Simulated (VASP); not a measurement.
# CaPd (Pm-3m) in VASP: settings compared

CaPd is run at these levels: PBEsol+D3(BJ), LDA, BLYP+D3(BJ); tasks: single point.

Program: VASP 6.6.1. These are calculated values, not measurements. Logs are shortened: lines on timing, memory, paths and dates and some standing lists are left out, and cuts for length are marked.

### Step 1. The cell of the first run

It takes space group Pm-3m (No. 221, cubic). The conventional cell has a = 3.413 Å, b = 3.413 Å, c = 3.413 Å, α = 90.00°, β = 90.00°, γ = 90.00°. Within 3.9 Å of Ca (site symmetry m-3m) lie 8 Pd at 2.96 Å and 6 Ca at 3.41 Å. Pd (site symmetry m-3m) has 8 Ca at 2.96 Å and 6 Pd at 3.41 Å within 3.9 Å.

### Step 2. Single point, PBEsol+D3(BJ)

Input file INCAR:

```
PREC     = Accurate       # precision mode
ENCUT    = 500            # plane-wave cutoff, eV
EDIFF    = 1E-6           # SCF threshold, eV
ISMEAR   = 1              # smearing method
SIGMA    = 0.1            # smearing width, eV
LREAL    = False          # projectors in reciprocal space
LASPH    = True           # aspherical terms in the spheres
NELM     = 120            # most SCF steps
ALGO     = Normal         # electronic algorithm
ISIF     = 2              # what is computed and relaxed
LWAVE    = False          # write WAVECAR
LCHARG   = True           # write CHGCAR
GGA      = PS             # functional
IVDW     = 12             # dispersion correction
LELF     = True           # ELF
LVHAR    = True         
NBANDS   = 17             # bands
GGA_COMPAT= False
```

Input file KPOINTS:

```
Automatic mesh
0
Gamma
  6 6 6
```

Input file POSCAR:

```
CaPd
1.0
    3.4126084043      0.0000000000      0.0000000000
    0.0000000000      3.4126084043      0.0000000000
    0.0000000000      0.0000000000      3.4126084043
Ca Pd
1 1
Direct
    0.0000000000      0.0000000000      0.0000000000
    0.5000000000      0.5000000000      0.5000000000
```

Potentials or basis: VASP PAW PBE potentials, release 64 (Ca_sv, Pd).

Launch:

```
$ cat potpaw_PBE.64/Ca_sv/POTCAR potpaw_PBE.64/Pd/POTCAR > POTCAR
$ mpirun -np 1 vasp_std > vasp.out
```

OUTCAR:

```text
PREC = Accurate
   ENCUT = 500
   EDIFF = 1E-6
   ISMEAR = 1
   LREAL = False
   LASPH = True
   NELM = 120
   ISIF = 2
   GGA = PS
   IVDW = 12
 IVDW          = 12

 ion  position               nearest neighbor table
   1  0.000  0.000  0.000-   2 2.96   2 2.96   2 2.96   2 2.96   2 2.96   2 2.96   2 2.96   2 2.96

   2  0.500  0.500  0.500-   1 2.96   1 2.96   1 2.96   1 2.96   1 2.96   1 2.96   1 2.96   1 2.96

  LATTYP: Found a simple cubic cell.
 ALAT       =     3.4126084043

  Lattice vectors:

 A1 = (   3.4126084043,   0.0000000000,   0.0000000000)
 A2 = (   0.0000000000,   3.4126084043,   0.0000000000)
 A3 = (   0.0000000000,   0.0000000000,   3.4126084043)

Analysis of symmetry for initial positions (statically):
=====================================================================
 Subroutine PRICEL returns:
 Original cell was already a primitive cell.

 Routine SETGRP: Setting up the symmetry group for a
 simple cubic supercell.

 Subroutine GETGRP returns: Found 48 space group operations
 (whereof 48 operations were pure point group operations)
 out of a pool of 48 trial point group operations.

The static configuration has the point symmetry O_h .

Analysis of symmetry for dynamics (positions and initial velocities):
=====================================================================
 Subroutine PRICEL returns:
 Original cell was already a primitive cell.

 Routine SETGRP: Setting up the symmetry group for a
 simple cubic supercell.

 Subroutine GETGRP returns: Found 48 space group operations
 (whereof 48 operations were pure point group operations)
 out of a pool of 48 trial point group operations.

The dynamic configuration has the point symmetry O_h .

 Subroutine INISYM returns: Found 48 space group operations
 (whereof 48 operations are pure point group operations),
 and found     1 'primitive' translations

----------------------------------------------------------------------------------------

                                     Primitive cell

  volume of cell :      39.7429

  direct lattice vectors                    reciprocal lattice vectors
     3.412608404  0.000000000  0.000000000     0.293030984  0.000000000  0.000000000
     0.000000000  3.412608404  0.000000000     0.000000000  0.293030984  0.000000000
     0.000000000  0.000000000  3.412608404     0.000000000  0.000000000  0.293030984

  length of vectors
     3.412608404  3.412608404  3.412608404     0.293030984  0.293030984  0.293030984

  position of ions in fractional coordinates (direct lattice)
     0.000000000  0.000000000  0.000000000
     0.500000000  0.500000000  0.500000000

  ion indices of the primitive-cell ions
   primitive index   ion index
                 1           1
                 2           2

----------------------------------------------------------------------------------------

 KPOINTS: Automatic mesh

Automatic generation of k-mesh.
 Grid dimensions read from file:
 generate k-points for:    6    6    6

 Generating k-lattice:

  Cartesian coordinates                     Fractional coordinates (reciprocal lattice)
     0.048838497  0.000000000  0.000000000     0.166666667  0.000000000  0.000000000
     0.000000000  0.048838497  0.000000000     0.000000000  0.166666667  0.000000000
     0.000000000  0.000000000  0.048838497     0.000000000  0.000000000  0.166666667

  Length of vectors
     0.048838497  0.048838497  0.048838497

  Shift w.r.t. Gamma in fractional coordinates (k-lattice)
     0.000000000  0.000000000  0.000000000

 Subroutine IBZKPT returns following result:
 ===========================================

 Found     20 irreducible k-points:

 Following reciprocal coordinates:
            Coordinates               Weight
  0.000000  0.000000  0.000000      1.000000
  0.166667  0.000000  0.000000      6.000000
  0.333333  0.000000  0.000000      6.000000
  0.500000  0.000000  0.000000      3.000000
  0.166667  0.166667  0.000000     12.000000
  0.333333  0.166667  0.000000     24.000000
[... 12 lines left out ...]
  0.500000  0.500000  0.333333      6.000000
  0.500000  0.500000  0.500000      1.000000
   k-points           NKPTS =     20   k-points in BZ     NKDIM =     20   number of bands    NBANDS=     17
   number of dos      NEDOS =    301   number of ions     NIONS =      2
   total plane-waves  NPLWV =  21952
   dimension x,y,z NGX =    28 NGY =   28 NGZ =   28
   dimension x,y,z NGXF=    56 NGYF=   56 NGZF=   56
   ions per type =               1   1
   NGX,Y,Z   is equivalent  to a cutoff of  13.64, 13.64, 13.64 a.u.
   NGXF,Y,Z  is equivalent  to a cutoff of  27.28, 27.28, 27.28 a.u.
 SYSTEM =  unknown system
   PREC   = accura    normal or accurate (medium, high low for compatibility)
   ISTART =      0    job   : 0-new  1-cont  2-samecut
   ICHARG =      2    charge: 1-file 2-atom 10-const
   ISPIN  =      1    spin polarized calculation?
   LNONCOLLINEAR =      F non collinear calculations
   LSORBIT =      F    spin-orbit coupling
   LASPH  =      T    aspherical Exc in radial PAW
   ENCUT  =  500.0 eV  36.75 Ry    6.06 a.u.   6.22  6.22  6.22*2*pi/ulx,y,z
   NELM   =    120;   NELMIN=  2; NELMDL= -5     # of ELM steps
   EDIFF  = 0.1E-05   stopping-criterion for ELM
   LREAL  =      F    real-space projection
   EDIFFG = 0.1E-04   stopping-criterion for IOM
   NSW    =      0    number of steps for IOM
   IBRION =     -1    ionic relax: 0-MD 1-quasi-New 2-CG
   NFREE  =      0    steps in history (QN), initial steepest desc. (CG)
   ISIF   =      2    stress and relaxation
   ISYM   =      2    0-nonsym 1-usesym 2-fastsym
   POTIM  = 0.5000    time-step for ionic-motion
   TEBEG  =    0.0;   TEEND  =   0.0 temperature during run
   PSTRESS=    0.0 pullay stress
   NELECT =      20.0000    total number of electrons
   NUPDOWN=      -1.0000    fix difference up-down
   EMIN   =  10.00;   EMAX   =-10.00  energy-range for DOS
   EFERMI =   0.00;   METHOD = LEGACY
   ISMEAR =     1;   SIGMA  =   0.10  broadening in eV -4-tet -1-fermi 0-gaus
   EFERMI_NEDOS =   21; number of points for ismear=-14 and -15
   IALGO  =     38    algorithm
   IMIX   =      4    mixing-type and parameters
     AMIX     =   0.40;   BMIX     =  1.00
     AMIX_MAG =   1.60;   BMIX_MAG =  1.00
  volume/ion in A,a.u.               =      19.87       134.10
  Fermi-wavevector in a.u.,A,eV,Ry     =   1.302162  2.460730 23.070393  1.695626
  Thomas-Fermi vector in A             =   2.433248
   LORBIT       =      0    0 simple, 1 ext, 2 COOP (PROOUT), +10 PAW based schemes
   GGA     = PS    functional components
   LHFCALC =     F    Hartree Fock is set to
   AEXX    =    0.0000 exact exchange contribution
   IVDW    =    12    specifies the selected vdW correction
   LEPSILON=     F    determine dielectric tensor
   LRPA    =     F    only Hartree local field effects (RPA)
 non-spin polarized calculation
 Methfessel and Paxton  Order N= 1 SIGMA  =   0.10
  energy-cutoff  :      500.00
  volume of cell :       39.74
 maximum number of plane-waves:      1024
 NGX is ok and might be reduce to    28
   NGX = 13   NGY = 13   NGZ = 13

 number of electron      20.0000005 magnetization

 Free energy of the ion-electron system (eV)
  ---------------------------------------------------
  ext. energy  EPLUGINS =         0.00000000
  ---------------------------------------------------
  free energy    TOTEN  =        -9.24514522 eV

  energy without entropy =       -9.24219976  energy(sigma->0) =       -9.24416340

 E-fermi :   5.7680     XC(G=0): -11.0710

 val. band max:        5.7502804501   @ k =   0.5000   0.3333   0.0000
 cond. band min:       6.2268803238   @ k =   0.5000   0.5000   0.0000
 fundamental gap:      0.4765998736
 Fermi energy:         5.7679805363

 k-point     1 :       0.0000    0.0000    0.0000
  band No.  band energies     occupation
      1     -34.1031      2.00000
      2     -15.1087      2.00000
      3     -15.1087      2.00000
      4     -15.1087      2.00000
      5       0.4876      2.00000
      6       2.2937      2.00000
[... 9 lines left out ...]
     16      13.9164      0.00000
     17      13.9164      0.00000

 k-point     2 :       0.1667    0.0000    0.0000
  band No.  band energies     occupation
      1     -34.0952      2.00000
      2     -15.1987      2.00000
      3     -15.1033      2.00000
      4     -15.1033      2.00000
      5       0.9415      2.00000
      6       2.4073      2.00000
[... 9 lines left out ...]
     16      12.8494      0.00000
     17      15.4607      0.00000

 k-point     3 :       0.3333    0.0000    0.0000
  band No.  band energies     occupation
      1     -34.0793      2.00000
      2     -15.3738      2.00000
      3     -15.0926      2.00000
      4     -15.0926      2.00000
      5       2.0310      2.00000
      6       2.6575      2.00000
[... 9 lines left out ...]
     16      12.5029      0.00000
     17      17.9930      0.00000

 k-point     4 :       0.5000    0.0000    0.0000
  band No.  band energies     occupation
      1     -34.0713      2.00000
      2     -15.4591      2.00000
      3     -15.0872      2.00000
      4     -15.0872      2.00000
      5       2.5800      2.00000
      6       2.7969      2.00000
[... 9 lines left out ...]
     16      12.9388      0.00000
     17      19.3541      0.00000

 k-point     5 :       0.1667    0.1667    0.0000
  band No.  band energies     occupation
      1     -34.0875      2.00000
      2     -15.1994      2.00000
      3     -15.1811      2.00000
      4     -15.0970      2.00000
      5       1.3466      2.00000
      6       2.5497      2.00000
[... 9 lines left out ...]
     16      13.4952      0.00000
     17      14.7047      0.00000

 k-point     6 :       0.3333    0.1667    0.0000
  band No.  band energies     occupation
      1     -34.0722      2.00000
      2     -15.3600      2.00000
      3     -15.1728      2.00000
      4     -15.0844      2.00000
      5       2.2190      2.00000
      6       2.7893      2.00000
[... 9 lines left out ...]
     16      12.7983      0.00000
     17      16.1491      0.00000

 k-point     7 :       0.5000    0.1667    0.0000
  band No.  band energies     occupation
      1     -34.0645      2.00000
      2     -15.4420      2.00000
      3     -15.1648      2.00000
      4     -15.0781      2.00000
      5       2.5935      2.00000
      6       3.0420      2.00000
[... 9 lines left out ...]
     16      12.9234      0.00000
     17      17.5191      0.00000

 k-point     8 :       0.3333    0.3333    0.0000
  band No.  band energies     occupation
      1     -34.0579      2.00000
      2     -15.3396      2.00000
      3     -15.3220      2.00000
      4     -15.0680      2.00000
      5       2.3592      2.00000
      6       2.6837      2.00000
[... 9 lines left out ...]
     16      12.8172      0.00000
     17      15.3295      0.00000
[... 123 lines left out ...]
      1     -34.0436      2.00000
      2     -15.3987      2.00000
      3     -15.3093      2.00000
      4     -15.1394      2.00000
      5       2.6412      2.00000
      6       2.8263      2.00000
[... 9 lines left out ...]
     16      13.0997      0.00000
     17      15.2699      0.00000

 k-point    16 :       0.5000    0.5000    0.1667
  band No.  band energies     occupation
      1     -34.0367      2.00000
      2     -15.3842      2.00000
      3     -15.3842      2.00000
      4     -15.1310      2.00000
      5       2.4983      2.00000
      6       2.7423      2.00000
[... 9 lines left out ...]
     16      12.7416      0.00000
     17      14.6029      0.00000

 k-point    17 :       0.3333    0.3333    0.3333
  band No.  band energies     occupation
      1     -34.0366      2.00000
      2     -15.3067      2.00000
      3     -15.3028      2.00000
      4     -15.3028      2.00000
      5       2.8827      2.00000
      6       3.1605      2.00000
[... 9 lines left out ...]
     16      14.0595      0.00000
     17      15.2019      0.00000

 k-point    18 :       0.5000    0.3333    0.3333
  band No.  band energies     occupation
      1     -34.0294      2.00000
      2     -15.3804      2.00000
      3     -15.2963      2.00000
      4     -15.2939      2.00000
      5       2.8198      2.00000
      6       3.0894      2.00000
[... 9 lines left out ...]
     16      13.4215      0.00000
     17      13.5616      0.00000

 k-point    19 :       0.5000    0.5000    0.3333
  band No.  band energies     occupation
      1     -34.0223      2.00000
      2     -15.3712      2.00000
      3     -15.3712      2.00000
      4     -15.2880      2.00000
      5       2.8426      2.00000
      6       3.0608      2.00000
[... 9 lines left out ...]
     16      13.5082      0.00000
     17      13.5082      0.00000

 k-point    20 :       0.5000    0.5000    0.5000
  band No.  band energies     occupation
      1     -34.0150      2.00000
      2     -15.3647      2.00000
      3     -15.3647      2.00000
      4     -15.3647      2.00000
      5       3.0054      2.00000
      6       3.0054      2.00000
[... 9 lines left out ...]
     16      14.4770      0.00000
     17      14.4770      0.00000

------------------------ aborting loop because EDIFF is reached ----------------------------------------

 Edisp (eV)   -0.97472

 E8    (eV) :    -0.6809

  FORCE on cell =-STRESS in cart. coord.  units (eV):
  Direction    XX          YY          ZZ          XY          YZ          ZX
  --------------------------------------------------------------------------------------
  -------------------------------------------------------------------------------------
  Total       0.03566     0.03566     0.03566     0.00000     0.00000     0.00000
  in kB       1.43778     1.43778     1.43778     0.00000     0.00000     0.00000
  external pressure =        1.44 kB  Pullay stress =        0.00 kB

 VOLUME and BASIS-vectors are now :
 -----------------------------------------------------------------------------
  energy-cutoff  :      500.00
  volume of cell :       39.74
      direct lattice vectors                 reciprocal lattice vectors
     3.412608404  0.000000000  0.000000000     0.293030984  0.000000000  0.000000000
     0.000000000  3.412608404  0.000000000     0.000000000  0.293030984  0.000000000
     0.000000000  0.000000000  3.412608404     0.000000000  0.000000000  0.293030984

 POSITION                                       TOTAL-FORCE (eV/Angst)
 -----------------------------------------------------------------------------------
      0.00000      0.00000      0.00000         0.000000      0.000000      0.000000
      1.70630      1.70630      1.70630         0.000000      0.000000      0.000000
 -----------------------------------------------------------------------------------
    total drift:                                0.000000      0.000000      0.000000

  FREE ENERGIE OF THE ION-ELECTRON SYSTEM (eV)
  ---------------------------------------------------
  free  energy   TOTEN  =       -10.2198641365 eV

  energy  without entropy=      -10.2169186798  energy(sigma->0) =      -10.21888232
```

Wall time 21 s (1 thread of Intel Xeon 8259CL, shared host); peak memory 0.17 GiB.

What came out:

```yaml
Free_energy: -10.2199 eV
Pressure: 0.1 GPa
Band_gap_on_the_k_mesh: zero (band 10 reaches 6.31 eV, above the bottom of band 11 at 5.65 eV)
Dispersion_energy_per_atom: -0.487 eV
```

Caveat: the PAW data sets were made with another functional, which shifts forces and pressure a little; pairwise dispersion overbinds metals, which lowers pressure and volume.

(Continued in part 2 of 2.)
